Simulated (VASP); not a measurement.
# SnClF (P4mm) in VASP: notebook

SnClF is run at these levels: PBEsol; tasks: single point.

All numbers are computed with VASP 6.6.1; they aren't measurements. Logs are shortened: lines on timing, memory, paths and dates and some standing lists are left out, and cuts for length are marked.

## (1) The cell of the first run

It takes space group P4mm (No. 99, tetragonal). Conventional cell: a = 3.971 Å, b = 3.971 Å, c = 7.242 Å, α = 90.00°, β = 90.00°, γ = 90.00°. Within 3.3 Å of Sn (site symmetry 4mm) lie 4 F at 2.51 Å and 5 Cl at 3.00 to 3.24 Å. Within 3.3 Å of Sn (site symmetry 4mm) lie 4 F at 2.44 Å and 5 Cl at 3.00 to 3.24 Å. Within 4.1 Å of Cl (site symmetry 4mm) lie 6 Sn at 3.00 to 4.00 Å and 4 F at 3.26 Å and 8 Cl at 3.56 to 3.97 Å. Within 4.1 Å of Cl (site symmetry 4mm) lie 6 Sn at 3.00 to 4.00 Å and 4 F at 3.16 Å and 8 Cl at 3.56 to 3.97 Å. Within 3.3 Å of F (site symmetry 2mm) lie 4 Sn at 2.44 to 2.51 Å and 4 F at 2.81 Å and 4 Cl at 3.16 to 3.26 Å.

## (2) Single point, PBEsol (all F atoms moved +0.062 Å, as atom 5 along Cartesian [0 0 1])

The input, INCAR:

```
SYSTEM = SnClF
PREC = Accurate
ENCUT = 520
EDIFF = 1E-6
ISMEAR = 0
SIGMA = 0.05
LREAL = .FALSE.
LASPH = .TRUE.
NELM = 100
ALGO = Normal
ISIF = 2
LWAVE = .FALSE.
LCHARG = .FALSE.
GGA = PS
NBANDS = 37
```

The input, KPOINTS:

```
regular mesh
0
G
  8 8 4
  0 0 0
```

The input, POSCAR:

```
SnClF
1.0
    3.9712586655      0.0000000000      0.0000000000
    0.0000000000      3.9712586655      0.0000000000
    0.0000000000      0.0000000000      7.2420017858
Sn Cl F
2 2 2
Direct
    0.0000000000      0.5000000000      0.7959391445
    0.5000000000      0.0000000000      0.2040608555
    0.5000000000      0.0000000000      0.6512405411
    0.0000000000      0.5000000000      0.3487594589
    0.5000000000      0.5000000000      0.0086302105
    0.0000000000      0.0000000000      0.0086302105
```

Potentials or basis: VASP PAW PBE potentials, release 64 (Sn_d, Cl, F).

Command:

```sh
> cat potpaw_PBE.64/Sn_d/POTCAR potpaw_PBE.64/Cl/POTCAR potpaw_PBE.64/F/POTCAR > POTCAR
> mpirun -np 1 vasp_std > vasp.out
```

OUTCAR:

```text
SYSTEM = SnClF
   PREC = Accurate
   ENCUT = 520
   EDIFF = 1E-6
   ISMEAR = 0
   LREAL = .FALSE.
   LASPH = .TRUE.
   NELM = 100
   ISIF = 2
   GGA = PS

 ion  position               nearest neighbor table
   1  0.000  0.500  0.796-   5 2.51   6 2.51   6 2.51   5 2.51   3 3.00   3 3.00   3 3.00   3 3.00

   2  0.500  0.000  0.204-   5 2.44   6 2.44   5 2.44   6 2.44   4 3.00   4 3.00   4 3.00   4 3.00

   3  0.500  0.000  0.651-   1 3.00   1 3.00   1 3.00   1 3.00
   4  0.000  0.500  0.349-   2 3.00   2 3.00   2 3.00   2 3.00
   5  0.500  0.500  0.009-   2 2.44   2 2.44   1 2.51   1 2.51
   6  0.000  0.000  0.009-   2 2.44   2 2.44   1 2.51   1 2.51

  LATTYP: Found a simple tetragonal cell.
 ALAT       =     3.9712586655
 C/A-ratio  =     1.8236036471

  Lattice vectors:

 A1 = (   3.9712586655,   0.0000000000,   0.0000000000)
 A2 = (   0.0000000000,   3.9712586655,   0.0000000000)
 A3 = (   0.0000000000,   0.0000000000,   7.2420017858)

Analysis of symmetry for initial positions (statically):
=====================================================================
 Subroutine PRICEL returns:
 Original cell was already a primitive cell.

 Routine SETGRP: Setting up the symmetry group for a
 simple tetragonal supercell.

 Subroutine GETGRP returns: Found  8 space group operations
 (whereof  4 operations were pure point group operations)
 out of a pool of 16 trial point group operations.

The static configuration has the point symmetry C_2v.
 The point group associated with its full space group is C_4v.

Analysis of symmetry for dynamics (positions and initial velocities):
=====================================================================
 Subroutine PRICEL returns:
 Original cell was already a primitive cell.

 Routine SETGRP: Setting up the symmetry group for a
 simple tetragonal supercell.

 Subroutine GETGRP returns: Found  8 space group operations
 (whereof  4 operations were pure point group operations)
 out of a pool of 16 trial point group operations.

The dynamic configuration has the point symmetry C_2v.
 The point group associated with its full space group is C_4v.

 Subroutine INISYM returns: Found  8 space group operations
 (whereof  4 operations are pure point group operations),
 and found     1 'primitive' translations

----------------------------------------------------------------------------------------

                                     Primitive cell

  volume of cell :     114.2129

  direct lattice vectors                    reciprocal lattice vectors
     3.971258666  0.000000000  0.000000000     0.251809334  0.000000000  0.000000000
     0.000000000  3.971258666  0.000000000     0.000000000  0.251809334  0.000000000
     0.000000000  0.000000000  7.242001786     0.000000000  0.000000000  0.138083368

  length of vectors
     3.971258666  3.971258666  7.242001786     0.251809334  0.251809334  0.138083368

  position of ions in fractional coordinates (direct lattice)
     0.000000000  0.500000000  0.795939144
     0.500000000  0.000000000  0.204060856
     0.500000000  0.000000000  0.651240541
     0.000000000  0.500000000  0.348759459
     0.500000000  0.500000000  0.008630211
     0.000000000  0.000000000  0.008630211

  ion indices of the primitive-cell ions
   primitive index   ion index
                 1           1
                 2           2
                 3           3
                 4           4
                 5           5
                 6           6

----------------------------------------------------------------------------------------

 KPOINTS: regular mesh

Automatic generation of k-mesh.
 Grid dimensions read from file:
 generate k-points for:    8    8    4

 Generating k-lattice:

  Cartesian coordinates                     Fractional coordinates (reciprocal lattice)
     0.031476167  0.000000000  0.000000000     0.125000000  0.000000000  0.000000000
     0.000000000  0.031476167  0.000000000     0.000000000  0.125000000  0.000000000
     0.000000000  0.000000000  0.034520842     0.000000000  0.000000000  0.250000000

  Length of vectors
     0.031476167  0.031476167  0.034520842

  Shift w.r.t. Gamma in fractional coordinates (k-lattice)
     0.000000000  0.000000000  0.000000000

 Subroutine IBZKPT returns following result:
 ===========================================

 Found     45 irreducible k-points:

 Following reciprocal coordinates:
            Coordinates               Weight
  0.000000  0.000000  0.000000      1.000000
  0.125000  0.000000  0.000000      4.000000
  0.250000  0.000000  0.000000      4.000000
  0.375000  0.000000  0.000000      4.000000
  0.500000  0.000000  0.000000      2.000000
  0.125000  0.125000  0.000000      4.000000
[... 16 lines left out ...]
  0.375000  0.125000  0.250000     16.000000
  0.500000  0.125000  0.250000      8.000000
 [... further k-points ...]
   k-points           NKPTS =     45   k-points in BZ     NKDIM =     45   number of bands    NBANDS=     37
   number of dos      NEDOS =    301   number of ions     NIONS =      6
   total plane-waves  NPLWV =  48600
   dimension x,y,z NGX =    30 NGY =   30 NGZ =   54
   dimension x,y,z NGXF=    60 NGYF=   60 NGZF=  108
   ions per type =               2   2   2
   NGX,Y,Z   is equivalent  to a cutoff of  12.56, 12.56, 12.40 a.u.
   NGXF,Y,Z  is equivalent  to a cutoff of  25.12, 25.12, 24.79 a.u.
 SYSTEM =  SnClF
   PREC   = accura    normal or accurate (medium, high low for compatibility)
   ISTART =      0    job   : 0-new  1-cont  2-samecut
   ICHARG =      2    charge: 1-file 2-atom 10-const
   ISPIN  =      1    spin polarized calculation?
   LNONCOLLINEAR =      F non collinear calculations
   LSORBIT =      F    spin-orbit coupling
   LASPH  =      T    aspherical Exc in radial PAW
   ENCUT  =  520.0 eV  38.22 Ry    6.18 a.u.   7.38  7.38 13.47*2*pi/ulx,y,z
   NELM   =    100;   NELMIN=  2; NELMDL= -5     # of ELM steps
   EDIFF  = 0.1E-05   stopping-criterion for ELM
   LREAL  =      F    real-space projection
   EDIFFG = 0.1E-04   stopping-criterion for IOM
   NSW    =      0    number of steps for IOM
   IBRION =     -1    ionic relax: 0-MD 1-quasi-New 2-CG
   NFREE  =      0    steps in history (QN), initial steepest desc. (CG)
   ISIF   =      2    stress and relaxation
   ISYM   =      2    0-nonsym 1-usesym 2-fastsym
   POTIM  = 0.5000    time-step for ionic-motion
   TEBEG  =    0.0;   TEEND  =   0.0 temperature during run
   PSTRESS=    0.0 pullay stress
   NELECT =      56.0000    total number of electrons
   NUPDOWN=      -1.0000    fix difference up-down
   EMIN   =  10.00;   EMAX   =-10.00  energy-range for DOS
   EFERMI =   0.00;   METHOD = LEGACY
   ISMEAR =     0;   SIGMA  =   0.05  broadening in eV -4-tet -1-fermi 0-gaus
   EFERMI_NEDOS =   21; number of points for ismear=-14 and -15
   IALGO  =     38    algorithm
   IMIX   =      4    mixing-type and parameters
     AMIX     =   0.40;   BMIX     =  1.00
     AMIX_MAG =   1.60;   BMIX_MAG =  1.00
  volume/ion in A,a.u.               =      19.04       128.46
  Fermi-wavevector in a.u.,A,eV,Ry     =   1.290920  2.439484 22.673746  1.666473
  Thomas-Fermi vector in A             =   2.422721
   LORBIT       =      0    0 simple, 1 ext, 2 COOP (PROOUT), +10 PAW based schemes
   GGA     = PS    functional components
   LHFCALC =     F    Hartree Fock is set to
   AEXX    =    0.0000 exact exchange contribution
   IVDW    =     0    specifies the selected vdW correction
   LEPSILON=     F    determine dielectric tensor
   LRPA    =     F    only Hartree local field effects (RPA)
 non-spin polarized calculation
 Gauss-broadening in eV      SIGMA  =   0.05
  energy-cutoff  :      520.00
  volume of cell :      114.21
 maximum number of plane-waves:      3114
 NGX is ok and might be reduce to    30
   NGX = 15   NGY = 15   NGZ = 27

 number of electron      55.9999996 magnetization

 Free energy of the ion-electron system (eV)
  ---------------------------------------------------
  ext. energy  EPLUGINS =         0.00000000
  ---------------------------------------------------
  free energy    TOTEN  =       -26.14292222 eV

  energy without entropy =      -26.14292222  energy(sigma->0) =      -26.14292222

 E-fermi :   4.5207     XC(G=0): -10.1049

 val. band max:        4.2711597570   @ k =   0.5000   0.0000   0.0000
 cond. band min:       6.4210662292   @ k =   0.0000   0.0000   0.5000
 fundamental gap:      2.1499064722
 Fermi energy:         4.5207393458

 k-point     1 :       0.0000    0.0000    0.0000
  band No.  band energies     occupation
      1     -18.6891      2.00000
      2     -18.2109      2.00000
      3     -16.3939      2.00000
      4     -16.3811      2.00000
      5     -16.3811      2.00000
      6     -16.3697      2.00000
[... 29 lines left out ...]
     36      12.5127      0.00000
     37      13.3875      0.00000

 k-point     2 :       0.1250    0.0000    0.0000
  band No.  band energies     occupation
      1     -18.6719      2.00000
      2     -18.2307      2.00000
      3     -16.3929      2.00000
      4     -16.3814      2.00000
      5     -16.3809      2.00000
      6     -16.3713      2.00000
[... 29 lines left out ...]
     36      12.9202      0.00000
     37      13.3565      0.00000

 k-point     3 :       0.2500    0.0000    0.0000
  band No.  band energies     occupation
      1     -18.6220      2.00000
      2     -18.2860      2.00000
      3     -16.3927      2.00000
      4     -16.3804      2.00000
      5     -16.3750      2.00000
      6     -16.3737      2.00000
[... 29 lines left out ...]
     36      13.2379      0.00000
     37      13.7511      0.00000

 k-point     4 :       0.3750    0.0000    0.0000
  band No.  band energies     occupation
      1     -18.5471      2.00000
      2     -18.3661      2.00000
      3     -16.3928      2.00000
      4     -16.3798      2.00000
      5     -16.3787      2.00000
      6     -16.3603      2.00000
[... 29 lines left out ...]
     36      13.3087      0.00000
     37      13.7113      0.00000
[... 683 lines left out ...]
      1     -18.6096      2.00000
      2     -18.2999      2.00000
      3     -16.3907      2.00000
      4     -16.3833      2.00000
      5     -16.3774      2.00000
      6     -16.3663      2.00000
[... 29 lines left out ...]
     36      13.8084      0.00000
     37      14.3000      0.00000

 k-point    23 :       0.3750    0.1250    0.2500
  band No.  band energies     occupation
      1     -18.5407      2.00000
      2     -18.3739      2.00000
      3     -16.3909      2.00000
      4     -16.3816      2.00000
      5     -16.3789      2.00000
      6     -16.3553      2.00000
[... 29 lines left out ...]
     36      13.6697      0.00000
     37      14.1382      0.00000

 k-point    24 :       0.5000    0.1250    0.2500
  band No.  band energies     occupation
      1     -18.4584      2.00000
      2     -18.4583      2.00000
      3     -16.3908      2.00000
      4     -16.3834      2.00000
      5     -16.3777      2.00000
      6     -16.3481      2.00000
[... 29 lines left out ...]
     36      13.2636      0.00000
     37      14.2359      0.00000

 [... further k-points ...]

------------------------ aborting loop because EDIFF is reached ----------------------------------------

  FORCE on cell =-STRESS in cart. coord.  units (eV):
  Direction    XX          YY          ZZ          XY          YZ          ZX
  --------------------------------------------------------------------------------------
  -------------------------------------------------------------------------------------
  Total       -0.0150220     -0.0150220     -0.0574301      0.0000000      0.0000000      0.0000000
  in kB       -0.2107290     -0.2107290     -0.8056298      0.0000000      0.0000000      0.0000000
  external PRESSURE =      -0.4090293 kB  Pullay stress =       0.0000000 kB

 VOLUME and BASIS-vectors are now :
 -----------------------------------------------------------------------------
  energy-cutoff  :      520.00
  volume of cell :      114.21
      direct lattice vectors                 reciprocal lattice vectors
     3.971258666  0.000000000  0.000000000     0.251809334  0.000000000  0.000000000
     0.000000000  3.971258666  0.000000000     0.000000000  0.251809334  0.000000000
     0.000000000  0.000000000  7.242001786     0.000000000  0.000000000  0.138083368

 POSITION                                       TOTAL-FORCE (eV/Angst)
 -----------------------------------------------------------------------------------
      0.00000      1.98563      5.76419         0.000000      0.000000      0.083928
      1.98563      0.00000      1.47781         0.000000      0.000000      0.169293
      1.98563      0.00000      4.71629         0.000000      0.000000      0.151119
      0.00000      1.98563      2.52572         0.000000      0.000000      0.178595
      1.98563      1.98563      0.06250         0.000000      0.000000     -0.291468
      0.00000      0.00000      0.06250         0.000000      0.000000     -0.291468
 -----------------------------------------------------------------------------------
    total drift:                                0.000000     -0.000000     -0.000389

  FREE ENERGIE OF THE ION-ELECTRON SYSTEM (eV)
  ---------------------------------------------------
  free  energy   TOTEN  =       -26.1429222243 eV

  energy  without entropy=      -26.1429222243  energy(sigma->0) =      -26.14292222
```

Run time: 67 s. Hardware: 1 thread of Intel Xeon 6975P-C (Granite Rapids), shared host; peak memory 0.3 GiB.

Results:

| Quantity | Value |
| --- | --- |
| Free energy | -26.1429 eV |
| Pressure | 0.0 GPa |
| Largest force | 0.291 eV/Å |
| Band gap on the k mesh | 2.15 eV (least direct gap 2.71 eV) |

Forces on the atoms (eV/Å):
```
Sn   0.000  0.000  0.084
Sn   0.000  0.000  0.169
Cl   0.000  0.000  0.151
Cl   0.000  0.000  0.179
F    0.000  0.000 -0.291
F    0.000  0.000 -0.291
```

Levels at points of the mesh, in eV from the valence-band top:
| k point | band 25 | band 26 | band 27 | band 28 | band 29 | band 30 | band 31 | band 32 |
| --- | --- | --- | --- | --- | --- | --- | --- | --- |
| (0.00, 0.00, 0.00) | -2.57 | -2.04 | -2.04 | -0.75 | 3.16 | 4.20 | 5.41 | 5.41 |
| (0.50, 0.00, 0.00) | -1.91 | -1.85 | -0.36 | 0.00 | 3.10 | 3.56 | 4.29 | 4.70 |
| (0.50, 0.50, 0.00) | -2.33 | -2.33 | -1.21 | -1.18 | 3.91 | 3.91 | 4.78 | 5.30 |
| (0.00, 0.00, 0.50) | -1.85 | -1.85 | -1.66 | -0.56 | 2.15 | 3.93 | 5.61 | 5.61 |
| (0.50, 0.00, 0.50) | -1.87 | -1.74 | -0.41 | -0.04 | 2.92 | 3.34 | 4.33 | 4.69 |
| (0.50, 0.50, 0.50) | -3.02 | -2.81 | -1.87 | -1.83 | 4.12 | 4.12 | 4.71 | 5.12 |

Caveat: the cell differs from its parent crystal (all F atoms moved +0.062 Å, as atom 5 along Cartesian [0 0 1]); the PAW data sets were made with another functional, which shifts forces and pressure a little; spin-orbit coupling is left out, which moves the levels of the heavy elements. A k mesh can miss the band edges.

(Continued in part 2 of 2.)
